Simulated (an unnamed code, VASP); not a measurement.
**MoS2 in two plane-wave programs**

One calculation is typed for both programs; each brings its own data sets and cutoff. How far apart do they land? The cell is taken from a series of runs on this material, whose earlier steps may have relaxed or scaled it; both programs get it as it stands.

Method: plane waves, with VASP 6.6.1 beside it; single point at LDA and single point at PBEsol, spin-orbit coupling, in the unnamed code.

### 1. Set-up

The cell holds 3 atoms: 2 S and 1 Mo. Its edges and angles: a = 3.169 Å, b = 3.169 Å, c = 18.130 Å, α = 90.0°, β = 90.0°, γ = 120.0°. It derives from MoS2. As first built, before any earlier steps moved the atoms: kind sheets cut from a layered crystal; sheets 1. Vacuum lies along c.

### 2. The unnamed code: single point, LDA

The unnamed code runs on its default PAW (the set named soft_2) files.

With cell and atoms fixed, the geometry can't cause a difference; cores, projectors, grids and the points listed under the comparison can.

The input, input.yaml:

```yaml
crystal:
  lattice:
    - [3.169, 0.0, 0.0]
    - [-1.5845, 2.744434505, 0.0]
    - [0.0, 0.0, 18.130296]
  atoms:
    - { symbol: S, position: [0.666666667, 0.333333333, 0.586327769] }
    - { symbol: S, position: [0.666666667, 0.333333333, 0.413672231] }
    - { symbol: Mo, position: [0.333333333, 0.666666667, 0.5] }
hamiltonian:
  xc: lda
  pseudopotentials: { kind: paw }
kpoints:
  mp_grid: { grid: [9, 9, 1] }
scf:
  occupations: { method: gaussian, width: 0.05 }
  n_extra_bands: 4
efield:
  axis: 3
  dipole_correction: true
  ramp_width: 0.04
output:
  forces: true
  eigenvalues: true
  write_density: true
  write_potential: true
  elf: true
  volumetric_format: npy
```

Started as:

```
$ dft run input.yaml --threads 2 --pin off --max-ram 4608MiB --backend cpu --events-out ev --progress --plain --runs-dir out
```

Numbers of over 12 decimals in the logs are rounded to 6 here.

Log:

```text
scf.n_extra_bands = 4 over 13 filled bands (N_el = 26.0): the run solves 17 bands
Engine: dft, x86_64-unknown-linux-gnu
Pseudopotentials: kind: paw
Pseudopotential: S, paw, valence charge 6, recommended cutoff 420 eV (normal), S.paw
Pseudopotential: Mo, paw, valence charge 14, recommended cutoff 420 eV (normal), Mo.paw
Functional definition: SPW92
  exchange = slater_x
  correlation = pw_c
Crystal: 3 atoms, lattice volume = 157.681 Å³
Basis set: ecut = 420 eV, 3061 PW (Γ)
Bands: 17, of which v1, the nominal top of the filled ones, is band 13 counted from 1 (12 counted from 0)
Symmetry: 6 space group operations
k-points: 12 of 81 (time reversal used)
Non-local potential: S, projectors of the file, l = 0: 2, l = 1: 2, l = 2: 2
Non-local potential: Mo, projectors of the file, l = 0: 3, l = 1: 2, l = 2: 2, l = 3: 1
PAW form: soft (Blöchl's): semilocal exchange-correlation on the pseudo side does not see the compensation charge
PAW frozen core: S, regenerated for the run's functional, and the local potential with it (the file was generated under x = pbe(κ = 0.804, μ = 0.219515), c = pbe(β = 0.066725))
PAW frozen core: Mo, regenerated for the run's functional, and the local potential with it (the file was generated under x = pbe(κ = 0.804, μ = 0.219515), c = pbe(β = 0.066725))
PAW one-centre angular grid: S, 110 points (default); XC on 64 Gauss nodes
PAW one-centre angular grid: Mo, 590 points (default); XC on 64 Gauss nodes
Initial density: superposition of atomic densities (neutral atoms: chi_scale 0, normalization atom), corrected by the library's trained network
Initial wavefunctions: pseudopotential atomic-orbital guess
Functional: x = slater, c = lda
SCF iter   1: F=—  HF=-6584.738183 eV  |F-HF|=—  |Δ(HF+E_count)|=         —  Δρ=4.74e-3  dr2=3.50e-2  ethr=1.77e-3  p=0.000 e·Å  D=3.34e-14 V/Å  ΔV_dip=-0.00 eV  dr2_dipole=8.82e-10  V_vac-E_F(+/−)=5.52/5.52 eV  ⟨swp⟩=9.4  Hψ=1454  notcnv=0
efield: sawtooth ramp at fractional position 0.9800 (placed from the atoms, in the widest stretch of the axis that holds none; the zero of the levels goes with the place), width 0.0400; the density the first Hamiltonian is built on has a dipole p = 0.000 e·Å; the dipole correction subtracts the counter field D = 3.34e-14 V/Å, which shifts the + side's vacuum level by -0.00 eV against the − side's; the planar-averaged density in the ramp window peaks in size at 5.4e-5 e/Å³
preconditioner: auto → none  [insulator: Δε(μ)=1.711 eV  Ē_g=8.000 eV  σ=0.050 eV  W_gap=1.00  n_scr=10 (ndim 8)  ℏωp=12.5 eV  f_vac=0.632  D(μ)=0.00/eV (n_scr^D=0)  ε∞_Penn≈3.5]
SCF iter   2: F=—  HF=-6584.757943 eV  |F-HF|=—  |Δ(HF+E_count)|=   1.98e-2  Δρ=5.72e-3  dr2=1.51e-1  ethr=1.35e-4  p=-0.000 e·Å  D=-2.25e-5 V/Å  ΔV_dip=0.00 eV  dr2_dipole=1.50e-7  V_vac-E_F(+/−)=5.06/5.06 eV  ⟨swp⟩=3.5  Hψ=542  notcnv=0
SCF iter   3: F=—  HF=-6584.738137 eV  |F-HF|=—  |Δ(HF+E_count)|=   1.98e-2  Δρ=1.99e-3  dr2=6.32e-3  ethr=1.35e-4  p=0.000 e·Å  D=7.84e-5 V/Å  ΔV_dip=-0.00 eV  dr2_dipole=1.75e-7  V_vac-E_F(+/−)=5.40/5.40 eV  ⟨swp⟩=2.8  Hψ=360  notcnv=0
SCF iter   4: F=—  HF=-6584.738294 eV  |F-HF|=—  |Δ(HF+E_count)|=   1.57e-4  Δρ=2.65e-4  dr2=1.03e-4  ethr=2.43e-5  p=-0.000 e·Å  D=-4.10e-4 V/Å  ΔV_dip=0.01 eV  dr2_dipole=8.40e-6  V_vac-E_F(+/−)=5.34/5.33 eV  ⟨swp⟩=1.8  Hψ=261  notcnv=0
SCF iter   5: F=—  HF=-6584.738403 eV  |F-HF|=—  |Δ(HF+E_count)|=   1.10e-4  Δρ=2.28e-4  dr2=8.32e-4  ethr=3.96e-7  p=0.002 e·Å  D=2.13e-3 V/Å  ΔV_dip=-0.04 eV  dr2_dipole=2.52e-4  V_vac-E_F(+/−)=5.30/5.34 eV  ⟨swp⟩=3.2  Hψ=368  notcnv=0
SCF iter   6: F=—  HF=-6584.738308 eV  |F-HF|=—  |Δ(HF+E_count)|=   9.56e-5  Δρ=2.54e-5  dr2=6.79e-7  ethr=3.96e-7  p=0.000 e·Å  D=2.04e-5 V/Å  ΔV_dip=-0.00 eV  dr2_dipole=3.53e-8  V_vac-E_F(+/−)=5.32/5.32 eV  ⟨swp⟩=2.0  Hψ=269  notcnv=0
SCF iter   7: F=—  HF=-6584.738194 eV  |F-HF|=—  |Δ(HF+E_count)|=   1.14e-4  Δρ=8.37e-6  dr2=1.35e-7  ethr=3.85e-10  p=0.000 e·Å  D=1.03e-5 V/Å  ΔV_dip=-0.00 eV  dr2_dipole=8.27e-10  V_vac-E_F(+/−)=5.32/5.32 eV  ⟨swp⟩=14.8  Hψ=2009  notcnv=0
SCF iter   8: F=-6584.738194 eV  HF=-6584.738194 eV  |F-HF|=2.26e-9  |Δ(HF+E_count)|=   2.01e-8  Δρ=2.10e-6  dr2=4.32e-9  ethr=3.85e-10  p=-0.000 e·Å  D=-4.70e-6 V/Å  ΔV_dip=0.00 eV  dr2_dipole=3.01e-10  V_vac-E_F(+/−)=5.32/5.32 eV  ⟨swp⟩=11.1  Hψ=1537  notcnv=0
SCF 1 converged in 8 iterations: F = -6584.738194 eV  dr2 = 4.32e-9
  greatest PAW one-centre occupation: 0.999 electrons in one spin orbital (limit 2), on the Mo atom at site 2 (counted from 0), in its partial waves of l = 0
WARN: The output density's exchange-correlation potential varies sharply where the density is thin. Do not read a vacuum level from v_tot or v_xc, or from such a field of the output density. On a cell that repeats whose density bears no net charge and no dipole along the vacuum's axis use v_es (v_loc + v_h of the components); under efield.dipole_correction with no amplitude use v_es + v_field, which holds any externa [...]
SCF converged after 8 iterations
Free energy (F): -6584.738194 eV
Harris-Foulkes:  -6584.738194 eV  (|F-HF|=2.26e-9)
Internal energy: -6584.738194 eV  (E = F + TS)
E sigma→0 (E₀):  -6584.738194 eV
Fermi energy:    0.172407 eV
Dipole field:    D = 0.000022 V/Å  (p = 0.000019 e·Å, saw-weighted, corrected)
Work function:   Φ+ = 5.3211 eV   Φ− = 5.3215 eV
Levels:          The Fermi level and band energies are counted from a zero that moves with the ramp; work functions are not
--- Per-component energies (eV) ---
  E_band       = -437.906044
  E_kinetic    = 656.092116
  E_local      = -14017.513470  (includes V_loc(G=0)·N_el)
  E_nonlocal   = 206.095876
  E_hartree    = 6639.942959
  E_xc         = -375.272196
  E_vxc        = -404.565659  (∫ρ·V_xc dr)
  E_paw        = -4226.640404  (= ΣΔE_a)
  E_vpaw       = -157.901743  (= ΣTr[D̂ρ^β])
  E_aug_tail   = 0.000028  (compensation charges beyond the density's cutoff)
  E_efield     = 0.000000  (sawtooth field / dipole correction)
  E_vefield    = 0.000000  (∫n·V_field dr)
  E_ewald      = 4531.777686
  E_core_change = 0.779211  (= ΣΔE_core)
  E_smearing   = -0.000000  (= −TS)
  E_closure    = -0.000000  (closes the sum)
  Σ components = -6584.738194   (vs F -6584.738194, Δ=0.00e0)
--- Forces (eV/Å), atoms counted from 1 ---
  atom   1  S     -0.00000000    -0.00000000    -0.55605028
  atom   2  S      0.00000000    -0.00000000     0.55604137
  atom   3  Mo     0.00000000    -0.00000000     0.00000608
  max |Σ_I F_I| component: 2.83e-6 eV/Å
--- Band table (eV; the first three rows and the last of 12) ---
  k-point 0: bands = [... 9 lower, -2.4778, -2.1390, -2.1390, -0.7203, 2.1245, 2.1245, 2.3809, 2.3809]
  k-point 1: bands = [... 9 lower, -3.0647, -2.4198, -1.7424, -0.8111, 1.9107, 1.9153, 2.1797, 2.4300]
  k-point 2: bands = [... 9 lower, -2.9905, -2.5604, -1.8714, -1.2634, 1.4739, 1.7947, 2.0758, 3.0137]
  k-point 11: bands = [... 9 lower, -4.1703, -3.5575, -2.7980, -0.6901, 1.0349, 2.3288, 2.9010, 4.2317]
```

It took 1.8 s on 2 threads of Intel Xeon Platinum 8375C at 2.90GHz (Ice Lake), shared host; peak memory 0.47 GiB.

The column dr2 measures how far the density is from self-consistency, as an energy; F and HF (Harris–Foulkes) agree once it is small.

### 3. VASP: single point, LDA

The same cell, functional (in two slightly different forms), mesh and smearing now go to VASP, with its own data sets and cutoff.

Lines of VASP's logs that name or quote its potential files are left out.

The input, INCAR:

```
SYSTEM = MoS2
PREC = Accurate
ENCUT = 400
EDIFF = 1E-06
NELM = 100
ISMEAR = 0
SIGMA = 0.05
LREAL = .FALSE.
ALGO = Normal
GGA = PW92
NBANDS = 19
LASPH = .TRUE.
LORBIT = 11
LWAVE = .FALSE.
LCHARG = .FALSE.
KPAR = 2
ISIF = 0
LDIPOL = .TRUE.
IDIPOL = 3
DIPOL = 0.5 0.5 0.5
LVHAR = .TRUE.
```

The input, POSCAR:

```
MoS2
1.0
    3.1690000000      0.0000000000      0.0000000000
   -1.5845000000      2.7444345050      0.0000000000
    0.0000000000      0.0000000000     18.1302960000
S Mo
2 1
Direct
    0.6666666670      0.3333333330      0.5863277690
    0.6666666670      0.3333333330      0.4136722310
    0.3333333330      0.6666666670      0.5000000000
```

The input, KPOINTS:

```
Automatic mesh
0
Gamma
9 9 1
0 0 0
```

PAW data sets: S and Mo_sv (LDA family, release 64).

Started as:

```
$ mpirun -np 2 vasp_std
```

Log:

```text
[banner, memory and clock lines left out]
running    2 mpi-ranks, on    1 nodes
 distrk:  each k-point on    1 cores,    2 groups
 distr:  one band on    1 cores,    1 groups

 POSCAR found type information on POSCAR S Mo
 POSCAR found :  2 types and       3 ions
|                                                                             |
|               ----> ADVICE to this user running VASP <----                  |
|                                                                             |
|     You enforced a specific xc type in the INCAR file but a different       |
|     [... a line on the potential file left out ...]
|     I HOPE YOU KNOW WHAT YOU ARE DOING!                                     |
|                                                                             |

 LDA part: xc-table for (Slater(with rela. corr.)+PW92), standard interpolation
 POSCAR, INCAR and KPOINTS ok, starting setup
 FFT: planning ... GRIDC
 FFT: planning ... GRID_SOFT
 FFT: planning ... GRID
 WAVECAR not read
 entering main loop
       N       E                     dE             d eps       ncg     rms          rms(c)
DAV:   1     0.133153784126E+03    0.13315E+03   -0.12789E+04   616   0.917E+02
DAV:   2    -0.169073670380E+02   -0.15006E+03   -0.14693E+03   608   0.231E+02
DAV:   3    -0.256775643913E+02   -0.87702E+01   -0.86809E+01   570   0.512E+01
DAV:   4    -0.258433667714E+02   -0.16580E+00   -0.16554E+00   582   0.752E+00
DAV:   5    -0.258470063531E+02   -0.36396E-02   -0.36394E-02   586   0.107E+00    0.242E+01
DAV:   6    -0.247428614607E+02    0.11041E+01   -0.11222E+01   517   0.216E+01    0.845E+00
DAV:   7    -0.245188620415E+02    0.22400E+00   -0.52908E+00   528   0.143E+01    0.617E+00
DAV:   8    -0.243269254587E+02    0.19194E+00   -0.98804E-01   558   0.644E+00    0.131E+00
DAV:   9    -0.243254139045E+02    0.15116E-02   -0.29481E-02   532   0.106E+00    0.578E-01
DAV:  10    -0.243231786148E+02    0.22353E-02   -0.11896E-02   512   0.754E-01    0.902E-02
DAV:  11    -0.243231950196E+02   -0.16405E-04   -0.54393E-04   534   0.162E-01    0.562E-02
DAV:  12    -0.243232974349E+02   -0.10242E-03   -0.91034E-05   536   0.489E-02    0.283E-02
DAV:  13    -0.243235437825E+02   -0.24635E-03   -0.40968E-04   495   0.971E-02    0.593E-02
DAV:  14    -0.243237562181E+02   -0.21244E-03   -0.11039E-04   531   0.640E-02    0.187E-02
DAV:  15    -0.243238185908E+02   -0.62373E-04   -0.15775E-05   531   0.214E-02    0.776E-03
DAV:  16    -0.243238838793E+02   -0.65288E-04   -0.10080E-05   476   0.878E-03    0.416E-03
DAV:  17    -0.243239119838E+02   -0.28105E-04   -0.57464E-06   505   0.570E-03    0.221E-03
DAV:  18    -0.243239376798E+02   -0.25696E-04   -0.93006E-07   430   0.409E-03    0.209E-03
DAV:  19    -0.243239577783E+02   -0.20099E-04   -0.88864E-07   416   0.256E-03    0.176E-03
DAV:  20    -0.243239655313E+02   -0.77530E-05   -0.41328E-07   429   0.227E-03    0.394E-04
DAV:  21    -0.243239676192E+02   -0.20879E-05   -0.10566E-07   361   0.853E-04    0.181E-04
DAV:  22    -0.243239678950E+02   -0.27576E-06   -0.95549E-09   309   0.400E-04
   1 F= -.24323968E+02 E0= -.24323968E+02  d E =-.160164E-20
```

Parts of OUTCAR (step 3):

```text
ion  position               nearest neighbor table
   1  0.667  0.333  0.586-   3 2.41   3 2.41   3 2.41
   2  0.667  0.333  0.414-   3 2.41   3 2.41   3 2.41
   3  0.333  0.667  0.500-   1 2.41   2 2.41   1 2.41   2 2.41   1 2.41   2 2.41

  LATTYP: Found a hexagonal cell.
 ALAT       =     3.1690000000
 C/A-ratio  =     5.7211410540

 Subroutine GETGRP returns: Found 12 space group operations
 (whereof 12 operations were pure point group operations)

The static configuration has the point symmetry D_3h.

 Found     12 irreducible k-points:

   k-points           NKPTS =     12   k-points in BZ     NKDIM =     12   number of bands    NBANDS=     19

   dimension x,y,z NGX =    24 NGY =   24 NGZ =  120
   dimension x,y,z NGXF=    48 NGYF=   48 NGZF=  240

   ENCUT  =  400.0 eV  29.40 Ry    5.42 a.u.   5.17  5.17 29.57*2*pi/ulx,y,z

   NELECT =      26.0000    total number of electrons

 k-points in reciprocal lattice and weights: Automatic mesh
   0.00000000  0.00000000  0.00000000       0.012
   0.11111111 -0.00000000  0.00000000       0.074
   0.22222222 -0.00000000  0.00000000       0.074
   0.33333333  0.00000000  0.00000000       0.074
   0.44444444 -0.00000000  0.00000000       0.074
   0.11111111  0.11111111  0.00000000       0.074
   0.22222222  0.11111111  0.00000000       0.148
   0.33333333  0.11111111  0.00000000       0.148
   0.44444444  0.11111111  0.00000000       0.074
   0.22222222  0.22222222  0.00000000       0.074
   0.33333333  0.22222222  0.00000000       0.148
   0.33333333  0.33333333  0.00000000       0.025

 dipolmoment           0.000000      0.000000     -0.000000 electrons x Angstroem

 average (electrostatic) potential at core
       1 -93.4359       2 -93.4359       3 -83.3465

 E-fermi :  -1.4858

 k-point     1 :       0.0000    0.0000    0.0000
  band No.  band energies     occupation
    ...
      9      -4.3704      2.00000
     10      -3.5947      2.00000
     11      -3.2536      2.00000
     12      -3.2536      2.00000
     13      -1.8396      2.00000
     14       1.0123      0.00000
     15       1.0123      0.00000
     16       1.2673      0.00000
     17       1.2673      0.00000
     18       3.7402      0.00000
    ...

 k-point     2 :       0.1111   -0.0000    0.0000
  band No.  band energies     occupation
    ...
      9      -4.2822      2.00000
     10      -4.1771      2.00000
     11      -3.5346      2.00000
     12      -2.8584      2.00000
     13      -1.9305      2.00000
     14       0.7987      0.00000
     15       0.8068      0.00000
     16       1.0665      0.00000
     17       1.3183      0.00000
     18       4.0684      0.00000
    ...

 k-point     3 :       0.2222   -0.0000    0.0000
  band No.  band energies     occupation
    ...
      9      -5.1622      2.00000
     10      -4.1056      2.00000
     11      -3.6723      2.00000
     12      -2.9911      2.00000
     13      -2.3818      2.00000
     14       0.3626      0.00000
     15       0.6818      0.00000
     16       0.9735      0.00000
     17       1.9028      0.00000
     18       4.7366      0.00000
    ...

  energy-cutoff  :      400.00
  volume of cell :      157.68
      direct lattice vectors                 reciprocal lattice vectors
     3.169000000  0.000000000  0.000000000     0.315556958  0.182186895  0.000000000
    -1.584500000  2.744434505  0.000000000     0.000000000  0.364373789  0.000000000
     0.000000000  0.000000000 18.130296000     0.000000000  0.000000000  0.055156298

 POSITION                                       TOTAL-FORCE (eV/Angst)
 -----------------------------------------------------------------------------------
      1.58450      0.91481     10.63030        -0.000000     -0.000000     -0.556573
      1.58450      0.91481      7.50000        -0.000000      0.000000      0.556573
     -0.00000      1.82962      9.06515         0.000000     -0.000000      0.000000
 -----------------------------------------------------------------------------------
    total drift:                                0.000001     -0.000001     -0.000000

  FREE ENERGIE OF THE ION-ELECTRON SYSTEM (eV)
  ---------------------------------------------------
  free  energy   TOTEN  =       -24.3239678950 eV

  energy  without entropy=      -24.3239678950  energy(sigma->0) =      -24.32396789

 vacuum level on the upper side and lower side of the slab         4.365         4.365

 total charge
# of ion       s       p       d       tot
------------------------------------------
    1        1.362   2.327   0.000   3.689
    2        1.362   2.327   0.000   3.689
    3        2.294   6.222   3.966  12.482
--------------------------------------------------
tot          5.018  10.876   3.966  19.860

[... 3 further parts left out ...]
```

This run has no spin polarisation, although Mo can carry a moment.

### 4. Differences

Known differences besides the PAW data sets themselves: the cutoff is 420 eV in the unnamed code and 400 eV in VASP; the unnamed code makes its cores anew for this functional, VASP keeps those of its LDA data sets. Total energies have different zeros and are not compared.

The two programs side by side:

```tsv
quantity	unnamed code	VASP	difference
gap on the k mesh (eV)	1.725	1.731	-0.006
```

Forces (eV/Å; atoms numbered as in POSCAR):

```tsv
atom	unnamed code x, y, z	VASP x, y, z
S1	0.000, 0.000, -0.556	0.000, 0.000, -0.557
S2	0.000, 0.000, 0.556	0.000, 0.000, 0.557
Mo3	0.000, 0.000, 0.000	0.000, 0.000, 0.000
```

The forces differ by 0.2 meV/Å r.m.s., which is 0.1 % of the r.m.s. force of 0.26 eV/Å (both taken over all components).

### 5. Further runs

How far does this hang on the set-up? Further runs change one program's set-up at a time, as the table lists.

```tsv
run	r.m.s. force difference (% of the r.m.s. force)
as above	0.095
VASP with GGA = CA, the Perdew-Zunger form of LDA	3.1
VASP with the data sets S_GW and Mo_sv_GW, a cutoff of 560 eV and GGA = CA, the Perdew-Zunger form of LDA	7.4
VASP with the data sets S_h and Mo_sv, a cutoff of 650 eV and GGA = CA, the Perdew-Zunger form of LDA	7.6
```

(Part 1 of 2 ends here.)

[Lines on the potential files, build, host, timing and source positions are cut from VASP's logs without a mark.]

[Logs are printed without paths, hosts, clocks, repeated set-up lines and the standing remarks that a program may print on its own settings, such as how far it seeks lower states.]

[Hosts, paths, dates, database ids (printed as entryN), source tags and the programs' standing remarks are cut or masked in the printed files.]
